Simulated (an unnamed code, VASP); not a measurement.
## Cross-check of EuS between VASP and the unnamed code

One calculation is typed for both programs; each brings its own data sets and cutoff. How far apart do they land? The cell is taken from a series of VASP runs on this material, whose earlier steps may have relaxed, scaled or displaced it; both programs get it as it stands.

Method: plane waves, with VASP 6.6.1 beside it; relaxation of cell and atoms at LDA and band structure at HSE06, in the unnamed code.

## 1. Starting point

The structure is cubic, space group Fm-3m (No. 225). Conventional cell: a = 5.657 Å, b = 5.657 Å, c = 5.657 Å, α = 90.00°, β = 90.00°, γ = 90.00°. Nearest to Eu lie 6 S at 2.83 Å. Nearest to S lie 6 Eu at 2.83 Å. Farther neighbours and most contacts between anions are not listed.

Structure file:

```
Eu S
1.0
     0.00000    2.82829    2.82829
     2.82829    0.00000    2.82829
     2.82829    2.82829    0.00000
Eu S
1 1
Direct
  0.00000 0.00000 0.00000
  0.50000 0.50000 0.50000
```

## 2. VASP: relaxation of cell and atoms, LDA

The relaxed volume is the usual yardstick between codes: its relative difference is about their pressure difference at one cell divided by the bulk modulus.

Lines of VASP's logs that name or quote its potential files are left out.

File INCAR:

```
SYSTEM = EuS
PREC = Accurate
ENCUT = 450
EDIFF = 1E-06
NELM = 150
ISMEAR = 0
SIGMA = 0.03
LREAL = .FALSE.
ALGO = Normal
GGA = CA
NBANDS = 18
ISPIN = 2
MAGMOM = 7 0
LMAXMIX = 6
AMIX = 0.2
BMIX = 1E-04
AMIX_MAG = 0.8
BMIX_MAG = 1E-04
LORBIT = 11
LWAVE = .FALSE.
LCHARG = .FALSE.
KPAR = 4
IBRION = 2
NSW = 50
ISIF = 3
EDIFFG = -0.006
```

File POSCAR:

```
EuS
1.0
    0.0000000000      2.8282859347      2.8282859347
    2.8282859347      0.0000000000      2.8282859347
    2.8282859347      2.8282859347      0.0000000000
Eu S
1 1
Direct
    0.0000000000      0.0000000000      0.0000000000
    0.5000000000      0.5000000000      0.5000000000
```

File KPOINTS:

```
Automatic mesh
0
Gamma
6 6 6
0 0 0
```

Potentials, in the order of the species: Eu and S (PBE family, release 64).

The run is started by

```
$ mpirun -np 4 vasp_std
```

Numbers of over 12 decimals in the logs are rounded to 6 here.

The log of the run:

```text
[banner, memory and clock lines left out]
running    4 mpi-ranks, on    1 nodes
 distrk:  each k-point on    1 cores,    4 groups
 distr:  one band on    1 cores,    1 groups

 POSCAR found type information on POSCAR EuS
 POSCAR found :  2 types and       2 ions
|                                                                             |
|               ----> ADVICE to this user running VASP <----                  |
|                                                                             |
|     You enforced a specific xc type in the INCAR file but a different       |
|     [... a line on the potential file left out ...]
|     I HOPE YOU KNOW WHAT YOU ARE DOING!                                     |
|                                                                             |

 LDA part: xc-table for (Slater(with rela. corr.)+CA(PZ))
 , standard interpolation
 POSCAR, INCAR and KPOINTS ok, starting setup
 FFT: planning ... GRIDC
 FFT: planning ... GRID_SOFT
 FFT: planning ... GRID
 WAVECAR not read
 entering main loop
       N       E                     dE             d eps       ncg     rms          rms(c)
DAV:   1     0.133549835813E+03    0.13355E+03   -0.82981E+03  1408   0.484E+03
DAV:   2     0.421165722064E+01   -0.12934E+03   -0.11778E+03  1498   0.319E+02
DAV:   3    -0.165315054262E+02   -0.20743E+02   -0.20175E+02  1736   0.135E+02
DAV:   4    -0.186211305427E+02   -0.20896E+01   -0.20697E+01  2186   0.314E+01
DAV:   5    -0.187173239884E+02   -0.96193E-01   -0.95923E-01  2104   0.742E+00    0.336E+01
DAV:   6    -0.207641022164E+02   -0.20468E+01   -0.14054E+00  1732   0.225E+01    0.224E+01
DAV:   7    -0.207507436717E+02    0.13359E-01   -0.97011E-01  1870   0.185E+01    0.158E+01
DAV:   8    -0.207428548445E+02    0.78888E-02   -0.22663E-01  1950   0.853E+00    0.126E+01
DAV:   9    -0.207688226426E+02   -0.25968E-01   -0.34675E-01  1856   0.971E+00    0.306E+00
DAV:  10    -0.207403361864E+02    0.28486E-01   -0.24946E-01  1576   0.911E+00    0.104E+00
DAV:  11    -0.207348995426E+02    0.54366E-02   -0.19666E-02  2072   0.226E+00    0.524E-01
DAV:  12    -0.207343159050E+02    0.58364E-03   -0.35693E-03  2180   0.722E-01    0.343E-01
DAV:  13    -0.207342969655E+02    0.18940E-04   -0.22655E-03  2094   0.800E-01    0.204E-01
DAV:  14    -0.207342841682E+02    0.12797E-04   -0.32949E-04  2216   0.181E-01    0.129E-01
DAV:  15    -0.207342659527E+02    0.18216E-04   -0.13307E-04  1888   0.206E-01    0.887E-02
DAV:  16    -0.207342756480E+02   -0.96953E-05   -0.16277E-04  1992   0.225E-01    0.523E-02
DAV:  17    -0.207342710906E+02    0.45574E-05   -0.11130E-05  1920   0.451E-02    0.385E-02
DAV:  18    -0.207342665006E+02    0.45900E-05   -0.46060E-05  1784   0.115E-01    0.107E-02
DAV:  19    -0.207342665194E+02   -0.18849E-07   -0.15106E-06  1286   0.158E-02
   1 F= -.20734267E+02 E0= -.20733751E+02  d E =-.207343E+02  mag=     6.9169
[...]
2 F= -.20734320E+02 E0= -.20733803E+02  d E =-.533670E-04  mag=     6.9162
[...]
3 F= -.20734342E+02 E0= -.20733826E+02  d E =-.756836E-04  mag=     6.9167
 curvature:  -0.31 expect dE=-0.376E-04 dE for cont linesearch -0.376E-04
 ZBRENT: interpolating
 opt :   0.3694  next Energy=   -20.734364 (dE=-0.978E-04)
 bond charge predicted
       N       E                     dE             d eps       ncg     rms          rms(c)
DAV:   1    -0.207351856865E+02   -0.84287E-03   -0.81117E-03  1610   0.131E+00    0.388E-01
DAV:   2    -0.207343153168E+02    0.87037E-03   -0.70300E-03  1584   0.168E+00    0.209E-01
DAV:   3    -0.207343498664E+02   -0.34550E-04   -0.14619E-04  2074   0.138E-01    0.108E-01
DAV:   4    -0.207343359232E+02    0.13943E-04   -0.69885E-05  1892   0.135E-01    0.493E-02
DAV:   5    -0.207343288578E+02    0.70653E-05   -0.32379E-05  1982   0.370E-02    0.370E-02
DAV:   6    -0.207343279905E+02    0.86739E-06   -0.39901E-06  1394   0.213E-02
   4 F= -.20734328E+02 E0= -.20733812E+02  d E =-.614710E-04  mag=     6.9167
 curvature:  -0.18 expect dE=-0.455E-06 dE for cont linesearch -0.455E-06
 trial: gam= 0.00000 g(F)=  0.264E-60 g(S)=  0.246E-05 ort =-0.246E-04 (trialstep = 0.874E+00)
 search vector abs. value=  0.246E-05
 reached required accuracy - stopping structural energy minimisation
```

Parts of OUTCAR (step 2):

```text
ion  position               nearest neighbor table
   1  0.000  0.000  0.000-   2 2.83   2 2.83   2 2.83   2 2.83   2 2.83   2 2.83
   2  0.500  0.500  0.500-   1 2.83   1 2.83   1 2.83   1 2.83   1 2.83   1 2.83

  LATTYP: Found a face centered cubic cell.
 ALAT       =     5.6565718694

 Subroutine GETGRP returns: Found 48 space group operations
 (whereof 48 operations were pure point group operations)

The static configuration has the point symmetry O_h .

 Found     16 irreducible k-points:

   k-points           NKPTS =     16   k-points in BZ     NKDIM =     16   number of bands    NBANDS=     18

   dimension x,y,z NGX =    28 NGY =   28 NGZ =   28
   dimension x,y,z NGXF=    56 NGYF=   56 NGZF=   56

   ENCUT  =  450.0 eV  33.07 Ry    5.75 a.u.   6.92  6.92  6.92*2*pi/ulx,y,z

   NELECT =      23.0000    total number of electrons

 k-points in reciprocal lattice and weights: Automatic mesh
   0.00000000  0.00000000  0.00000000       0.005
   0.16666667  0.00000000  0.00000000       0.037
   0.33333333  0.00000000  0.00000000       0.037
   0.50000000  0.00000000  0.00000000       0.019
   0.16666667  0.16666667  0.00000000       0.028
   0.33333333  0.16666667  0.00000000       0.111
   0.50000000  0.16666667  0.00000000       0.111
  -0.33333333  0.16666667  0.00000000       0.111
  -0.16666667  0.16666667  0.00000000       0.056
[...]
-0.33333333  0.33333333  0.16666667       0.111
  -0.33333333  0.50000000  0.16666667       0.056

 average (electrostatic) potential at core
       1 -37.6659       2 -86.8467

 E-fermi :   4.9644

 spin component 1
 k-point     1 :       0.0000    0.0000    0.0000
  band No.  band energies     occupation
    ...
      8       2.1374      1.00000
      9       4.4869      1.00000
     10       4.7099      1.00000
     11       4.7099      1.00000
     12       4.7099      1.00000
     13       5.1876      0.00000
     14       5.1876      0.00000
     15       5.1876      0.00000
     16       5.8421      0.00000
     17       5.8421      0.00000
    ...

 k-point     2 :       0.1667    0.0000    0.0000
  band No.  band energies     occupation
    ...
     11       4.6332      1.00000
     12       4.7114      1.00000
     13       4.8093      1.00000
     14       4.8524      1.00000
     15       4.8524      1.00000
     16       6.2638      0.00000
     17       6.4624      0.00000
     18       6.4624      0.00000

 k-point     3 :       0.3333    0.0000    0.0000
  band No.  band energies     occupation
    ...
     11       4.5501      1.00000
     12       4.6747      1.00000
     13       4.6747      1.00000
     14       4.7013      1.00000
     15       4.7145      1.00000
     16       7.0577      0.00000
     17       7.8605      0.00000
     18       7.8605      0.00000

 k-point     4 :       0.5000    0.0000    0.0000
  band No.  band energies     occupation
    ...
     11       4.5234      1.00000
     12       4.6371      1.00000
     13       4.6371      1.00000
     14       4.6955      1.00000
     15       4.7160      1.00000
     16       8.4364      0.00000
     17       8.6816      0.00000
     18       9.0230      0.00000

 k-point     5 :       0.1667    0.1667    0.0000
  band No.  band energies     occupation
    ...
      9       4.4051      1.00000
     10       4.6331      1.00000
     11       4.6331      1.00000
     12       4.6662      1.00000
     13       4.7511      1.00000
     14       4.9766      0.28328
     15       4.9766      0.28328
     16       5.2590      0.00000
     17       7.1848      0.00000
     18       7.2487      0.00000

 k-point     6 :       0.3333    0.1667    0.0000
  band No.  band energies     occupation
    ...
     11       4.5836      1.00000
     12       4.6500      1.00000
     13       4.6589      1.00000
     14       4.7340      1.00000
     15       4.8143      1.00000
     16       5.6536      0.00000
     17       8.2151      0.00000
     18       8.2280      0.00000

  Total        0.0058347      0.0058347      0.0058347      0.0000000     -0.0000000      0.0000000
  in kB        0.2069214      0.2069214      0.2069214      0.0000000     -0.0000000      0.0000000
  external PRESSURE =       0.2069214 kB  Pullay stress =       0.0000000 kB

  energy-cutoff  :      450.00
  volume of cell :       45.18
      direct lattice vectors                 reciprocal lattice vectors
    -0.000000000  2.826818260  2.826818260    -0.176877307  0.176877307  0.176877307
     2.826818260 -0.000000000  2.826818260     0.176877307 -0.176877307  0.176877307
     2.826818260  2.826818260  0.000000000     0.176877307  0.176877307 -0.176877307

 POSITION                                       TOTAL-FORCE (eV/Angst)
 -----------------------------------------------------------------------------------
      0.00000      0.00000      0.00000         0.000000      0.000000     -0.000000
      2.82682      2.82682      2.82682        -0.000000     -0.000000      0.000000
 -----------------------------------------------------------------------------------
    total drift:                               -0.000000      0.000000      0.000000

  FREE ENERGIE OF THE ION-ELECTRON SYSTEM (eV)
  ---------------------------------------------------
  free  energy   TOTEN  =       -20.7343279905 eV

  energy  without entropy=      -20.7332961007  energy(sigma->0) =      -20.73381205

 reached required accuracy - stopping structural energy minimisation

 total charge
# of ion       s       p       d       f       tot
--------------------------------------------------
    1        2.028   5.707   0.439   6.574  14.748
    2        1.311   2.437   0.000   0.000   3.747
--------------------------------------------------
tot          3.339   8.144   0.439   6.574  18.496

 magnetization (x)
# of ion       s       p       d       f       tot
--------------------------------------------------
    1       -0.009  -0.084   0.111   6.523   6.541
    2       -0.007  -0.055   0.000   0.000  -0.062
--------------------------------------------------
tot         -0.016  -0.139   0.111   6.523   6.479

[... 6 further parts left out ...]
```

CONTCAR:

```
EuS
   1.00000000000000
    -0.0000000000000000    2.8268182603992700    2.8268182603992700
     2.8268182603992700   -0.0000000000000000    2.8268182603992700
     2.8268182603992700    2.8268182603992700    0.0000000000000000
  Eu              S
     1     1
Direct
     0.0000000000000000    0.0000000000000000    0.0000000000000000
     0.5000000000000000    0.5000000000000000    0.5000000000000000
```

Without U or exact exchange, f electrons of an open shell come out too delocalised.

(Part 1 of 2 ends here.)

[Lines on the potential files, build, host, timing and source positions are cut from VASP's logs without a mark.]

[Logs are printed without paths, hosts, clocks, repeated set-up lines and the standing remarks that a program may print on its own settings, such as how far it seeks lower states.]

[Hosts, paths, dates, database ids (printed as entryN), source tags and the programs' standing remarks are cut or masked in the printed files.]
